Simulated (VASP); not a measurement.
# NbRh (P4/mmm) in VASP: further runs, part 2 of 2

VASP 6.6.1. Earlier steps stand in the parts before.

### 3 Single point, r2SCAN (strain +0.040 along x and y, +0.000 along z)

POSCAR reads:

```
NbRh
1.0
    2.9556800000      0.0000000000      0.0000000000
    0.0000000000      2.9556800000      0.0000000000
    0.0000000000      0.0000000000      3.8090000000
Nb Rh
1 1
Direct
    0.0000000000      0.0000000000      0.0000000000
    0.5000000000      0.5000000000      0.5000000000
```

INCAR.step1 reads:

```
ALGO = Normal
EDIFF = 1E-4
ENCUT = 520
GGA = PE
ISMEAR = 0
LASPH = T
LCHARG = F
LREAL = F
LWAVE = T
NBANDS = 21
NELM = 60
PREC = Accurate
SIGMA = 0.15
```

INCAR.step2 reads:

```
ALGO = Normal
EDIFF = 1E-6
ENCUT = 520
ISIF = 2
ISMEAR = 0
ISTART = 1
LASPH = T
LCHARG = T
LELF = T
LMIXTAU = T
LREAL = F
LVHAR = T
LWAVE = F
METAGGA = R2SCAN
NBANDS = 21
NELM = 60
PREC = Accurate
SIGMA = 0.15
```

KPOINTS reads:

```
k-points
0
Gamma
  16 16 12
```

Potentials or basis: VASP PAW PBE potentials, release 64 (Nb_sv, Rh_pv).

Run with:

```console
> cat potpaw_PBE.64/Nb_sv/POTCAR potpaw_PBE.64/Rh_pv/POTCAR > POTCAR
> cp INCAR.step1 INCAR
> mpirun -np 1 vasp_std > vasp.out
> cp INCAR.step2 INCAR
> mpirun -np 1 vasp_std > vasp.out
```

OUTCAR:

```text
EDIFF = 1E-6
   ENCUT = 520
   ISIF = 2
   ISMEAR = 0
   ISTART = 1
   LASPH = T
   LREAL = F
   METAGGA = R2SCAN
   NELM = 60
   PREC = Accurate

 ion  position               nearest neighbor table
   1  0.000  0.000  0.000-   2 2.83   2 2.83   2 2.83   2 2.83   2 2.83   2 2.83   2 2.83   2 2.83

   2  0.500  0.500  0.500-   1 2.83   1 2.83   1 2.83   1 2.83   1 2.83   1 2.83   1 2.83   1 2.83

  LATTYP: Found a simple tetragonal cell.
 ALAT       =     2.9556800000
 C/A-ratio  =     1.2887051372

  Lattice vectors:

 A1 = (   2.9556800000,   0.0000000000,   0.0000000000)
 A2 = (   0.0000000000,   2.9556800000,   0.0000000000)
 A3 = (   0.0000000000,   0.0000000000,   3.8090000000)

Analysis of symmetry for initial positions (statically):
=====================================================================
 Subroutine PRICEL returns:
 Original cell was already a primitive cell.

 Routine SETGRP: Setting up the symmetry group for a
 simple tetragonal supercell.

 Subroutine GETGRP returns: Found 16 space group operations
[... 154 lines left out ...]
   NGX = 11   NGY = 11   NGZ = 15

 number of electron      28.0000008 magnetization

 Free energy of the ion-electron system (eV)
  ---------------------------------------------------
  ext. energy  EPLUGINS =         0.00000000
  ---------------------------------------------------
  free energy    TOTEN  =       -49.79904982 eV

  energy without entropy =      -49.77861667  energy(sigma->0) =      -49.78883324

 E-fermi :  10.9605     XC(G=0): -14.0382

 val. band max:       10.9585993569   @ k =   0.2500   0.1875   0.2500
 cond. band min:      10.9607358254   @ k =   0.1875   0.1875   0.3333
 fundamental gap:      0.0021364685
 Fermi energy:        10.9605426283

 k-point     1 :       0.0000    0.0000    0.0000
  band No.  band energies     occupation
      1     -46.0283      2.00000
      2     -36.9162      2.00000
      3     -36.7806      2.00000
      4     -36.7806      2.00000
      5     -21.3568      2.00000
      6     -20.9381      2.00000
[... 565 lines left out ...]
     20      23.5303      0.00000
     21      25.7819      0.00000

 [... further k-points ...]
[... 5 lines left out ...]
  --------------------------------------------------------------------------------------
  -------------------------------------------------------------------------------------
  Total       -2.9809793     -2.9809793     -1.6367965      0.0000000      0.0000000     -0.0000000
  in kB     -143.5303481   -143.5303481    -78.8096644      0.0000000      0.0000000     -0.0000000
  external PRESSURE =    -121.9567869 kB  Pullay stress =       0.0000000 kB

 VOLUME and BASIS-vectors are now :
 -----------------------------------------------------------------------------
  energy-cutoff  :      520.00
  volume of cell :       33.28
      direct lattice vectors                 reciprocal lattice vectors
     2.955680000  0.000000000  0.000000000     0.338331619  0.000000000  0.000000000
     0.000000000  2.955680000  0.000000000     0.000000000  0.338331619  0.000000000
     0.000000000  0.000000000  3.809000000     0.000000000  0.000000000  0.262536099

 POSITION                                       TOTAL-FORCE (eV/Angst)
 -----------------------------------------------------------------------------------
      0.00000      0.00000      0.00000         0.000000      0.000000      0.000000
      1.47784      1.47784      1.90450         0.000000      0.000000      0.000000
 -----------------------------------------------------------------------------------
    total drift:                                0.000000      0.000000     -0.000000

  FREE ENERGIE OF THE ION-ELECTRON SYSTEM (eV)
  ---------------------------------------------------
  free  energy   TOTEN  =       -49.7990498173 eV

  energy  without entropy=      -49.7786166675  energy(sigma->0) =      -49.78883324
```

OUTCAR.step1:

```text
EDIFF = 1E-4
   ENCUT = 520
   GGA = PE
   ISMEAR = 0
   LASPH = T
[... 799 lines left out ...]
 -----------------------------------------------------------------------------------
      0.00000      0.00000      0.00000         0.000000      0.000000      0.000000
      1.47784      1.47784      1.90450         0.000000      0.000000      0.000000
 -----------------------------------------------------------------------------------
    total drift:                                0.000000      0.000000     -0.000000

  FREE ENERGIE OF THE ION-ELECTRON SYSTEM (eV)
  ---------------------------------------------------
  free  energy   TOTEN  =       -18.2650304999 eV

  energy  without entropy=      -18.2433295418  energy(sigma->0) =      -18.25418002
```

Wall time 17 min (1 thread of Oxide Virtual Turin-like, shared host); peak memory 0.3 GiB.

Results:

| Quantity | Value |
| --- | --- |
| Free energy | -49.7990 eV |
| Pressure | -12.2 GPa |
| Band gap on the k mesh | zero (band 14 reaches 13.75 eV, above the bottom of band 15 at 9.61 eV) |

Caveat: the cell differs from its parent crystal (strain +0.040 along x and y, +0.000 along z); the PAW data sets were made with another functional, which shifts forces and pressure a little.

### 4 Single point, r2SCAN (strain +0.080 along x and y, +0.000 along z)

POSCAR reads:

```
NbRh
1.0
    3.0693600000      0.0000000000      0.0000000000
    0.0000000000      3.0693600000      0.0000000000
    0.0000000000      0.0000000000      3.8090000000
Nb Rh
1 1
Direct
    0.0000000000      0.0000000000      0.0000000000
    0.5000000000      0.5000000000      0.5000000000
```

INCAR.step1 reads:

```
SYSTEM = NbRh
  ALGO = Normal
  EDIFF = 1E-4
  ENCUT = 520
  GGA = PE
  ISMEAR = 0
  LASPH = .TRUE.
  LCHARG = .FALSE.
  LREAL = .FALSE.
  LWAVE = .TRUE.
  NBANDS = 21
  NELM = 80
  PREC = Accurate
  SIGMA = 0.15
```

INCAR.step2 reads:

```
SYSTEM = NbRh
  ALGO = Normal
  EDIFF = 1E-6
  ENCUT = 520
  ISIF = 2
  ISMEAR = 0
  ISTART = 1
  LASPH = .TRUE.
  LCHARG = .FALSE.
  LMIXTAU = .TRUE.
  LREAL = .FALSE.
  LWAVE = .FALSE.
  METAGGA = R2SCAN
  NBANDS = 21
  NELM = 80
  PREC = Accurate
  SIGMA = 0.15
```

KPOINTS reads:

```
k-points
0
G
  16 16 12
  0 0 0
```

Run with:

```console
> cat potpaw_PBE.64/Nb_sv/POTCAR potpaw_PBE.64/Rh_pv/POTCAR > POTCAR
> cp INCAR.step1 INCAR
> mpirun -np 1 vasp_std > vasp.out
> cp INCAR.step2 INCAR
> mpirun -np 1 vasp_std > vasp.out
```

Wall time 18 min (1 thread of Oxide Virtual Turin-like, shared host); peak memory 0.31 GiB.

It converged, with:

```
Free energy            : -49.4615 eV
Pressure               : -23.1 GPa
Band gap on the k mesh : zero (band 14 reaches 12.20 eV, above the bottom of band 15 at 8.77 eV)
```

Stress tensor (GPa, compression positive):
```
-26.28   0.00   0.00
  0.00 -26.28   0.00
  0.00   0.00 -16.71
```

Levels at points of the mesh, in eV from the Fermi level:
| k point | band 12 | band 13 | band 14 | band 15 | band 16 | band 17 |
| --- | --- | --- | --- | --- | --- | --- |
| (0.00, 0.00, 0.00) | -2.29 | -1.24 | -0.48 | 1.14 | 3.25 | 3.25 |
| (0.50, 0.00, 0.00) | -1.97 | -1.50 | -1.26 | -1.09 | 0.95 | 1.46 |
| (0.50, 0.50, 0.00) | -0.08 | 0.86 | 2.23 | 2.23 | 2.78 | 3.06 |
| (0.00, 0.00, 0.50) | -1.77 | -1.77 | -1.18 | -1.03 | 1.24 | 1.24 |
| (0.50, 0.00, 0.50) | -1.83 | 0.01 | 0.32 | 0.70 | 0.94 | 2.82 |
| (0.50, 0.50, 0.50) | -1.93 | -1.93 | -1.17 | -0.07 | 2.60 | 4.39 |

Caveat: the cell differs from its parent crystal (strain +0.080 along x and y, +0.000 along z); the PAW data sets were made with another functional, which shifts forces and pressure a little.

### 5 Single point, r2SCAN (strain +0.040 along x and y, +0.080 along z)

POSCAR reads:

```
NbRh
1.0
    2.9556800000      0.0000000000      0.0000000000
    0.0000000000      2.9556800000      0.0000000000
    0.0000000000      0.0000000000      4.1137200000
Nb Rh
1 1
Direct
    0.0000000000      0.0000000000      0.0000000000
    0.5000000000      0.5000000000      0.5000000000
```

INCAR.step1 reads:

```
SYSTEM = NbRh
ALGO     = Normal         ! electronic algorithm
EDIFF    = 1E-4           ! SCF threshold, eV
ENCUT    = 520            ! plane-wave cutoff, eV
GGA      = PE             ! functional
ISMEAR   = 0              ! smearing method
LASPH    = .True.         ! aspherical terms in the spheres
LCHARG   = .False.        ! write CHGCAR
LREAL    = .False.        ! projectors in reciprocal space
LWAVE    = .True.         ! write WAVECAR
NBANDS   = 21             ! bands
NELM     = 80             ! most SCF steps
PREC     = Accurate       ! precision mode
SIGMA    = 0.15           ! smearing width, eV
```

INCAR.step2 reads:

```
SYSTEM = NbRh
ALGO     = Normal         ! electronic algorithm
EDIFF    = 1E-7           ! SCF threshold, eV
ENCUT    = 520            ! plane-wave cutoff, eV
ISIF     = 2              ! what is computed and relaxed
ISMEAR   = 0              ! smearing method
ISTART   = 1            
LASPH    = .True.         ! aspherical terms in the spheres
LCHARG   = .True.         ! write CHGCAR
LELF     = .True.         ! ELF
LMIXTAU  = .True.       
LREAL    = .False.        ! projectors in reciprocal space
LVHAR    = .True.       
LWAVE    = .False.        ! write WAVECAR
METAGGA  = R2SCAN         ! meta-GGA
NBANDS   = 21             ! bands
NELM     = 80             ! most SCF steps
PREC     = Accurate       ! precision mode
SIGMA    = 0.15           ! smearing width, eV
```

KPOINTS reads:

```
k-points
0
Gamma
  16 16 12
  0 0 0
```

Run with:

```console
> cat potpaw_PBE.64/Nb_sv/POTCAR potpaw_PBE.64/Rh_pv/POTCAR > POTCAR
> cp INCAR.step1 INCAR
> mpirun -np 1 vasp_std > vasp.out
> cp INCAR.step2 INCAR
> mpirun -np 1 vasp_std > vasp.out
```

Wall time 17 min (1 thread of Oxide Virtual Turin-like, shared host); peak memory 0.31 GiB.

The run converged. Its results:

```yaml
Free_energy: -49.4887 eV
Pressure: -24.1 GPa
Band_gap_on_the_k_mesh: zero (band 14 reaches 12.63 eV, above the bottom of band 15 at 8.68 eV)
```

Stress tensor (GPa, compression positive):
```
-22.16   0.00   0.00
  0.00 -22.16   0.00
  0.00   0.00 -27.95
```

Levels at points of the mesh, in eV from the Fermi level:
| k point | band 11 | band 12 | band 13 | band 14 | band 15 | band 16 | band 17 | band 18 |
| --- | --- | --- | --- | --- | --- | --- | --- | --- |
| (0.00, 0.00, 0.00) | -1.79 | -1.79 | -0.97 | -0.47 | 0.90 | 3.46 | 3.56 | 3.56 |
| (0.50, 0.00, 0.00) | -2.68 | -1.47 | -1.44 | -1.03 | -0.99 | 1.46 | 2.31 | 2.66 |
| (0.50, 0.50, 0.00) | -4.15 | 0.63 | 1.22 | 2.96 | 2.96 | 3.19 | 3.19 | 3.43 |
| (0.00, 0.00, 0.50) | -2.15 | -1.56 | -1.24 | -1.24 | -0.38 | 1.02 | 1.97 | 1.97 |
| (0.50, 0.00, 0.50) | -1.95 | -1.77 | -0.47 | 0.97 | 1.03 | 1.16 | 2.76 | 3.53 |
| (0.50, 0.50, 0.50) | -2.81 | -1.51 | -1.51 | -1.11 | 0.64 | 2.48 | 5.27 | 8.21 |

Caveat: the cell differs from its parent crystal (strain +0.040 along x and y, +0.080 along z); the PAW data sets were made with another functional, which shifts forces and pressure a little.

### 6 Summary

| cell | gap on the mesh (eV) | pressure (GPa) |
| --- | --- | --- |
| a = 3.069, b = 3.069, c = 4.114 Å, 2 atoms | none | -31.3 |
| a = 2.956, b = 2.956, c = 3.809 Å, 2 atoms | none | -12.2 |
| a = 3.069, b = 3.069, c = 3.809 Å, 2 atoms | none | -23.1 |
| a = 2.956, b = 2.956, c = 4.114 Å, 2 atoms | none | -24.1 |

Alike in all rows: task single point; level r2SCAN; potentials or basis VASP PAW PBE potentials, release 64 (Nb_sv, Rh_pv); no spin polarisation; k mesh 16 × 16 × 12; cutoff (eV) 520; smearing gaussian 0.15 eV.

Caveats: the PAW data sets were made with another functional, which shifts forces and pressure a little.

Absolute energies hang on the potentials; compare differences alone.
